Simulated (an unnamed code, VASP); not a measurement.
# Ru (Ruthenium) in two plane-wave programs

Wanted: the spread between two codes on one cell, functional and k mesh. The cell comes out of the VASP series on this material, whose earlier steps may have relaxed, scaled or displaced it; both programs get it as it stands.

Main program and level: unnamed code; plane waves, with VASP 6.6.1 beside it; band structure at PBE with D3(BJ) and electric field gradients at PBE with D3(BJ).

## Step 1: The starting structure

The structure is hexagonal, space group P6_3/mmc (No. 194). Conventional cell: a = 2.694 Å, b = 2.694 Å, c = 4.266 Å, α = 90.00°, β = 90.00°, γ = 120.00°. Nearest to Ru lie 12 Ru at 2.64 to 2.69 Å.

## Step 2: unnamed code: band structure, PBE with D3(BJ)

The unnamed code runs on its default PAW (the set named soft_2) files.

Levels along a path test the potential and the projectors away from the mesh points.

input.yaml reads:

```yaml
crystal:
  lattice:
    - [2.6936568683, 0.0, 0.0]
    - [-1.3468284342, 2.3327752771, 0.0]
    - [0.0, 0.0, 4.2656651214]
  atoms:
    - { symbol: Ru, position: [0.3333333333, 0.6666666667, 0.25] }
    - { symbol: Ru, position: [0.6666666667, 0.3333333333, 0.75] }
hamiltonian:
  xc: pbe
  pseudopotentials: { kind: paw }
  dispersion: d3bj
kpoints:
  mp_grid: { grid: [11, 11, 6] }
  band_path:
    path:
      - [0.0, 0.0, 0.0]
      - [0.13333, 0.0, 0.0]
      - [0.3, 0.0, 0.0]
      - [0.46667, 0.0, 0.0]
      - [0.46667, 0.06667, 0.0]
      - [0.41111, 0.17778, 0.0]
      - [0.35556, 0.28889, 0.0]
      - [0.28889, 0.28889, 0.0]
      - [0.17778, 0.17778, 0.0]
      - [0.06667, 0.06667, 0.0]
      - [0.0, 0.0, 0.03333]
      - [0.0, 0.0, 0.2]
      - [0.0, 0.0, 0.36667]
      - [0.0, 0.0, 0.5]
      - [0.16667, 0.0, 0.5]
      - [0.3, 0.0, 0.5]
      - [0.46667, 0.0, 0.5]
      - [0.46667, 0.06667, 0.5]
      - [0.41111, 0.17778, 0.5]
      - [0.35556, 0.28889, 0.5]
      - [0.28889, 0.28889, 0.5]
      - [0.17778, 0.17778, 0.5]
      - [0.06667, 0.06667, 0.5]
      - [0.5, 0.0, 0.46667]
      - [0.5, 0.0, 0.3]
      - [0.5, 0.0, 0.13333]
      - [0.33333, 0.33333, 0.0]
      - [0.33333, 0.33333, 0.16667]
      - [0.33333, 0.33333, 0.33333]
      - [0.33333, 0.33333, 0.5]
    npoints: 1
scf:
  occupations: { method: methfessel_paxton, width: 0.2 }
  n_extra_bands: 7
output:
  forces: true
  stress: true
  eigenvalues: true
  write_density: true
  write_potential: true
  elf: true
  volumetric_format: npy
```

Started as:

```sh
$ dft run input.yaml --threads 2 --pin off --max-ram 4608MiB --backend cpu --events-out ev --progress --plain --runs-dir out
```

Numbers of over 12 decimals in the logs are rounded to 6 here.

Output:

```text
scf.n_extra_bands = 7 over 16 filled bands (N_el = 32.0): the run solves 23 bands
Engine: dft, aarch64-unknown-linux-gnu
Pseudopotentials: kind: paw
Pseudopotential: Ru, paw, valence charge 16, recommended cutoff 420 eV (normal), Ru.paw
Functional definition: PBE
  parameter kappa = 0.804
  parameter beta = 0.066725
  exchange = pbe_x(kappa = kappa, mu = beta*pi^2/3)
  correlation = pbe_c(beta = beta)
Crystal: 2 atoms, lattice volume = 26.804 Å³
Basis set: ecut = 420 eV, 537 PW (Γ), exchange–correlation on 40×40×60 points (8 copies of the dense FFT grid, shifted against one another)
Bands: 23, of which v1, the nominal top of the filled ones, is band 16 counted from 1 (15 counted from 0)
Symmetry: 24 space group operations
Space group: P63/mmc (ITA 194), of the structure as read, at distance tolerance 3.0e-5 Å
k-points: 64 of 726
Non-local potential: Ru, projectors of the file, l = 0: 3, l = 1: 2, l = 2: 2, l = 3: 1
PAW form: soft (Blöchl's): semilocal exchange-correlation on the pseudo side does not see the compensation charge
PAW one-centre angular grid: Ru, 590 points (default); XC on 64 Gauss nodes
Initial density: superposition of atomic densities (neutral atoms: chi_scale 0, normalization atom), corrected by the library's trained network
Initial wavefunctions: pseudopotential atomic-orbital guess
Functional: x = pbe(κ = 0.804, μ = 0.219515), c = pbe(β = 0.066725)
SCF iter   1: F=—  HF=-11758.608598 eV  |F-HF|=—  |Δ(HF+E_count)|=         —  Δρ=6.60e-3  dr2=2.33e-3  ethr=1.77e-3  ⟨swp⟩=5.0  Hψ=6140  notcnv=0
preconditioner: auto → none  [metal: Δε(μ)=0.029 eV  Ē_g=10.516 eV  σ=0.200 eV  W_gap=0.12  n_scr=8 (ndim 8)  ℏωp=28.7 eV  f_vac=0.000  D(μ)=2.12/eV (n_scr^D=22)  sad-step TF]
SCF iter   2: F=—  HF=-11758.610545 eV  |F-HF|=—  |Δ(HF+E_count)|=   1.95e-3  S|Δr|=    0.00e0  Δρ=3.86e-3  dr2=8.38e-4  ethr=7.29e-6  ⟨swp⟩=2.0  Hψ=2581  notcnv=0
SCF iter   3: F=—  HF=-11758.611615 eV  |F-HF|=—  |Δ(HF+E_count)|=   1.07e-3  S|Δr|=    0.00e0  Δρ=3.17e-4  dr2=1.02e-5  ethr=2.62e-6  ⟨swp⟩=2.2  Hψ=1825  notcnv=0
SCF iter   4: F=—  HF=-11758.611579 eV  |F-HF|=—  |Δ(HF+E_count)|=   3.60e-5  S|Δr|=    0.00e0  Δρ=1.24e-4  dr2=6.49e-7  ethr=3.20e-8  ⟨swp⟩=2.0  Hψ=2387  notcnv=0
SCF iter   5: F=-11758.611580 eV  HF=-11758.611580 eV  |F-HF|=7.61e-8  |Δ(HF+E_count)|=   9.44e-7  S|Δr|=    0.00e0  Δρ=3.27e-5  dr2=3.83e-8  ethr=3.13e-10  ⟨swp⟩=10.3  Hψ=9619  notcnv=0
SCF 1 converged in 5 iterations: F = -11758.611580 eV  dr2 = 3.83e-8
  greatest PAW one-centre occupation: 0.998 electrons in one spin orbital (limit 2), on the Ru atom at site 1 (counted from 0), in its partial waves of l = 0
NSCF: frozen V_eff on 30 k-points
SCF converged after 5 iterations
Stability not checked: this state was not tested for a lower state beside it, because cold or Methfessel-Paxton smearing, or corrected tetrahedra, fill the levels in a way that the test cannot read (fill_not_monotonic; see scf.lower_state_search)
Free energy (F): -11758.611580 eV
Harris-Foulkes:  -11758.611580 eV  (|F-HF|=7.61e-8)
Internal energy: -11758.608877 eV  (E = F + TS)
E sigma→0 (E₀):  -11758.610905 eV
Entropy (-TS):   -0.002703 eV (-1.351 meV/atom)
Fermi energy:    23.822207 eV
--- Per-component energies (eV) ---
  E_band       = -95.249404
  E_kinetic    = 1030.006864
  E_local      = -2488.499870  (includes V_loc(G=0)·N_el)
  E_nonlocal   = 686.007120
  E_hartree    = 800.004445
  E_xc         = -381.855574
  E_vxc        = -479.491825  (∫ρ·V_xc dr)
  E_paw        = -6921.451123  (= ΣΔE_a)
  E_vpaw       = -443.275405  (= ΣTr[D̂ρ^β])
  E_aug_tail   = -0.000406  (compensation charges beyond the density's cutoff)
  E_ewald      = -4481.554857
  E_disp       = -1.265477  (pairwise vdW)
  E_smearing   = -0.002703  (= −TS)
  E_closure    = -0.000000  (closes the sum)
  Σ components = -11758.611580   (vs F -11758.611580, Δ=0.00e0)
--- Forces (eV/Å), atoms counted from 1 ---
  atom   1  Ru     0.00000000     0.00000000     0.00000000
  atom   2  Ru    -0.00000000    -0.00000000     0.00000000
  max |Σ_I F_I| component: 0.00e0 eV/Å
--- Stress (GPa, compression-positive) ---
        1.063031       0.000000       0.000000
        0.000000       1.063031       0.000000
        0.000000       0.000000       1.006682
  P = ⅓ Tr σ = 1.0442 GPa (10.442 kbar)
--- Band table (eV; the first three rows and the last of 64) ---
  k-point 0: bands = [... 12 lower, 21.4226, 21.9450, 21.9450, 22.4872, 22.4872, 25.1074, 25.1074, 25.1973, ... 3 higher]
  k-point 1: bands = [... 12 lower, 21.2721, 21.7680, 21.7680, 22.8860, 22.8860, 24.2356, 25.1146, 25.1146, ... 3 higher]
  k-point 2: bands = [... 12 lower, 20.9811, 21.3970, 21.3970, 22.4258, 23.6777, 23.6777, 24.9623, 24.9623, ... 3 higher]
  k-point 63: bands = [... 12 lower, 21.1322, 21.1322, 22.7790, 22.7790, 25.2092, 25.2092, 31.7721, 31.7721, ... 3 higher]
```

Wall time 2.6 s (2 threads of Arm Neoverse N1, shared host); peak memory 0.3 GiB.

In the SCF lines HF is the Harris–Foulkes energy and dr2 the Hartree energy of the density residual, in eV; the loop may stop once dr2 is under the threshold and the program's other checks hold. Hψ counts applications of the Hamiltonian.

## Step 3: VASP: band structure, PBE with D3(BJ)

The same cell, functional, mesh and smearing now go to VASP, with its own data sets and cutoff.

Lines of VASP's logs that name or quote its potential files are left out.

INCAR reads:

```
SYSTEM = Ru
PREC = Accurate
ENCUT = 400
EDIFF = 1E-06
NELM = 100
ISMEAR = 1
SIGMA = 0.2
LREAL = .FALSE.
ALGO = Normal
GGA = PE
IVDW = 12
NBANDS = 26
LASPH = .TRUE.
LORBIT = 11
LWAVE = .FALSE.
LCHARG = .FALSE.
KPAR = 2
```

POSCAR reads:

```
Ru
1.0
    2.6936568683      0.0000000000      0.0000000000
   -1.3468284342      2.3327752771      0.0000000000
    0.0000000000      0.0000000000      4.2656651214
Ru
2
Direct
    0.3333333333      0.6666666667      0.2500000000
    0.6666666667      0.3333333333      0.7500000000
```

KPOINTS reads:

```
Automatic mesh
0
Gamma
11 11 6
0 0 0
```

KPOINTS_OPT reads:

```
Line mode
16
Line-mode
Reciprocal
  0.00000000   0.00000000   0.00000000 GAMMA
  0.50000000   0.00000000   0.00000000 M

  0.50000000   0.00000000   0.00000000 M
  0.33333333   0.33333333   0.00000000 K

  0.33333333   0.33333333   0.00000000 K
  0.00000000   0.00000000   0.00000000 GAMMA

  0.00000000   0.00000000   0.00000000 GAMMA
  0.00000000   0.00000000   0.50000000 A

  0.00000000   0.00000000   0.50000000 A
  0.50000000   0.00000000   0.50000000 L

  0.50000000   0.00000000   0.50000000 L
  0.33333333   0.33333333   0.50000000 H

  0.33333333   0.33333333   0.50000000 H
  0.00000000   0.00000000   0.50000000 A

  0.50000000   0.00000000   0.50000000 L
  0.50000000   0.00000000   0.00000000 M

  0.33333333   0.33333333   0.00000000 K
  0.33333333   0.33333333   0.50000000 H
```

The projector-augmented-wave data sets are Ru_pv (PBE family, release 64).

Started as:

```sh
$ mpirun -np 2 vasp_std
```

Output:

```text
[banner, memory and clock lines left out]
running    2 mpi-ranks, on    1 nodes
 distrk:  each k-point on    1 cores,    2 groups
 distr:  one band on    1 cores,    1 groups

 POSCAR found type information on POSCAR Ru
 POSCAR found :  1 types and       2 ions
 LDA part: xc-table for (Slater+PW92), standard interpolation
 POSCAR, INCAR and KPOINTS ok, starting setup
 FFT: planning ... GRIDC
 FFT: planning ... GRID_SOFT
 FFT: planning ... GRID
 WAVECAR not read
 entering main loop
       N       E                     dE             d eps       ncg     rms          rms(c)
DAV:   1     0.257241172790E+03    0.25724E+03   -0.14590E+04  3352   0.999E+02
DAV:   2    -0.136861190661E+02   -0.27093E+03   -0.26038E+03  3536   0.344E+02
DAV:   3    -0.197335838215E+02   -0.60475E+01   -0.59907E+01  4410   0.568E+01
DAV:   4    -0.197639245737E+02   -0.30341E-01   -0.30298E-01  3578   0.420E+00
DAV:   5    -0.197640803450E+02   -0.15577E-03   -0.15577E-03  3558   0.297E-01    0.183E+01
DAV:   6    -0.185344591703E+02    0.12296E+01   -0.18800E+00  3428   0.131E+01    0.499E+00
DAV:   7    -0.184435645553E+02    0.90895E-01   -0.16481E-01  3730   0.353E+00    0.115E+00
DAV:   8    -0.184354194482E+02    0.81451E-02   -0.68998E-03  3430   0.748E-01    0.271E-01
DAV:   9    -0.184352735975E+02    0.14585E-03   -0.40249E-04  3646   0.183E-01    0.367E-02
DAV:  10    -0.184352816062E+02   -0.80087E-05   -0.10209E-05  3518   0.262E-02    0.678E-03
DAV:  11    -0.184352810905E+02    0.51575E-06   -0.61782E-07  2044   0.749E-03
   1 F= -.19700417E+02 E0= -.19699512E+02  d E =-.271592E-02
 Start KPOINTS_OPT (optional k-point list driver)
k-point batch [1-64\144]
       N       E                     dE             ncg
DAV:   1     0.487106498175E+04   -0.36251E+05     3376
DAV:   2    -0.125026679229E+05   -0.17374E+05     3588
DAV:   3    -0.128911559649E+05   -0.38849E+03     4296
DAV:   4    -0.128931658388E+05   -0.20099E+01     3520
DAV:   5    -0.128931779089E+05   -0.12070E-01     3696
DAV:   6    -0.128931780299E+05   -0.12104E-03     3340
DAV:   7    -0.128931780313E+05   -0.14051E-05     2710
DAV:   8    -0.128931780315E+05   -0.14961E-06     2518
[...]
k-point batch [129-144\144]
       N       E                     dE             ncg
DAV:   1     0.519705327619E+05   -0.18835E+05      848
DAV:   2     0.477102837519E+05   -0.42602E+04      886
DAV:   3     0.476147384844E+05   -0.95545E+02     1082
DAV:   4     0.476142248177E+05   -0.51367E+00      914
DAV:   5     0.476142219113E+05   -0.29064E-02      898
DAV:   6     0.476142218852E+05   -0.26035E-04      812
DAV:   7     0.476142218849E+05   -0.29294E-06      694
```

From OUTCAR (step 3):

```text
ion  position               nearest neighbor table
   1  0.333  0.667  0.250-   2 2.64   2 2.64   2 2.64   2 2.64   2 2.64   2 2.64
   2  0.667  0.333  0.750-   1 2.64   1 2.64   1 2.64   1 2.64   1 2.64   1 2.64

  LATTYP: Found a hexagonal cell.
 ALAT       =     2.6936568683
 C/A-ratio  =     1.5835963265

 Subroutine GETGRP returns: Found 24 space group operations
 (whereof 12 operations were pure point group operations)

The static configuration has the point symmetry D_3d.
 The point group associated with its full space group is D_6h.

 Found     64 irreducible k-points:

   k-points           NKPTS =     64   k-points in BZ     NKDIM =     64   number of bands    NBANDS=     26

   dimension x,y,z NGX =    18 NGY =   18 NGZ =   28
   dimension x,y,z NGXF=    36 NGYF=   36 NGZF=   56

   ENCUT  =  400.0 eV  29.40 Ry    5.42 a.u.   4.39  4.39  6.96*2*pi/ulx,y,z

   NELECT =      28.0000    total number of electrons

 k-points in reciprocal lattice and weights: Automatic mesh
   0.00000000  0.00000000  0.00000000       0.001
   0.09090909 -0.00000000  0.00000000       0.008
   0.18181818 -0.00000000  0.00000000       0.008
   0.27272727  0.00000000  0.00000000       0.008
   0.36363636 -0.00000000  0.00000000       0.008
   0.45454545 -0.00000000  0.00000000       0.008
   0.09090909  0.09090909  0.00000000       0.008
   0.18181818  0.09090909  0.00000000       0.017
   0.27272727  0.09090909  0.00000000       0.017
[...]
0.27272727  0.27272727  0.50000000       0.008
   0.36363636  0.27272727  0.50000000       0.008

 average (electrostatic) potential at core
       1 -66.9820       2 -66.9820

 E-fermi :  13.0025

 k-point     1 :       0.0000    0.0000    0.0000
  band No.  band energies     occupation
    ...
     11      10.6055      2.00000
     12      11.1281      2.00000
     13      11.1281      2.00000
     14      11.6695      2.00000
     15      11.6695      2.00000
     16      14.2858     -0.00000
     17      14.2858     -0.00000
     18      14.3795     -0.00000
     19      23.4521      0.00000
     20      23.4973      0.00000
    ...

 k-point     2 :       0.0909   -0.0000    0.0000
  band No.  band energies     occupation
    ...
     12      11.0613      2.00000
     13      11.3299      2.00000
     14      11.3603      2.00000
     15      11.4830      2.00000
     16      12.6350      2.02604
     17      14.4004     -0.00000
     18      16.4820     -0.00000
     19      23.4327      0.00000
     20      23.4969      0.00000
     21      23.5619      0.00000
    ...

 k-point     3 :       0.1818   -0.0000    0.0000
  band No.  band energies     occupation
    ...
     12      11.0573      2.00000
     13      11.4085      2.00000
     14      11.6911      2.00000
     15      11.8476      2.00000
     16      12.0210      2.00000
     17      14.6331     -0.00000
     18      18.8084      0.00000
     19      23.3192      0.00000
     20      23.4970      0.00000
     21      23.5192      0.00000
    ...

 Edisp (eV)   -1.26514

  Total       0.01247     0.01247    -0.00021    -0.00000     0.00000     0.00000
  in kB       0.74521     0.74521    -0.01227    -0.00000     0.00000     0.00000
  external pressure =        0.49 kB  Pullay stress =        0.00 kB

  energy-cutoff  :      400.00
  volume of cell :       26.80
      direct lattice vectors                 reciprocal lattice vectors
     2.693656868  0.000000000  0.000000000     0.371242533  0.214336977  0.000000000
    -1.346828434  2.332775277  0.000000000     0.000000000  0.428673953  0.000000000
     0.000000000  0.000000000  4.265665121     0.000000000  0.000000000  0.234430029

 POSITION                                       TOTAL-FORCE (eV/Angst)
 -----------------------------------------------------------------------------------
     -0.00000      1.55518      1.06642         0.000000     -0.000000      0.000000
      1.34683      0.77759      3.19925        -0.000000      0.000000      0.000000
 -----------------------------------------------------------------------------------
    total drift:                               -0.000000      0.000000     -0.000000

  FREE ENERGIE OF THE ION-ELECTRON SYSTEM (eV)
  ---------------------------------------------------
  free  energy   TOTEN  =       -19.7004170663 eV

  energy  without entropy=      -19.6977011503  energy(sigma->0) =      -19.69951176

 total charge
# of ion       s       p       d       tot
------------------------------------------
    1        0.411   6.322   5.966  12.699
    2        0.411   6.322   5.966  12.699
--------------------------------------------------
tot          0.822  12.644  11.933  25.398

[... 3 further parts left out ...]
```

The k-mesh is coarse for a metal. Spin-orbit coupling is off here; it would split degenerate levels. Dispersion corrections of this kind ignore metallic screening and tend to overbind metals.

## Step 4: Side by side

Known differences besides the PAW data sets themselves: the data sets hold 32 valence electrons in the unnamed code (default PAW (the set named soft_2) files) and 28 in VASP; the cutoff is 420 eV in the unnamed code and 400 eV in VASP. Total energies have different zeros and are not compared.

Compared:

| quantity | unnamed code | VASP | difference |
| --- | --- | --- | --- |
| pressure (GPa) | 1.04 | 0.05 | +0.99 |

Levels from 3 eV below to 2 eV above the Fermi level differ by 2 meV r.m.s. and 5 meV at most; each VASP level is matched to the nearest of the unnamed code, which flatters the figure a little. The unnamed code's pressure holds a Pulay correction of 0.08 GPa; VASP's holds none.

## Step 5: What moves the difference

An all-electron run, which needs no data sets, serves as referee.

| run | r.m.s. difference of levels near the Fermi level (meV) |
| --- | --- |
| as above | 2.2 |
| unnamed code's all-electron LAPW method | 2.4 |

The further unnamed-code run took 28 s on 2 threads of Arm Neoverse N1, shared host.

(Part 1 of 2 ends here.)

[Lines on the potential files, build, host, timing and source positions are cut from VASP's logs without a mark.]

[Logs are printed without paths, hosts, clocks, repeated set-up lines and the standing remarks that a program may print on its own settings, such as how far it seeks lower states.]

[Hosts, paths, dates, database ids (printed as entryN), source tags and the programs' standing remarks are cut or masked in the printed files.]
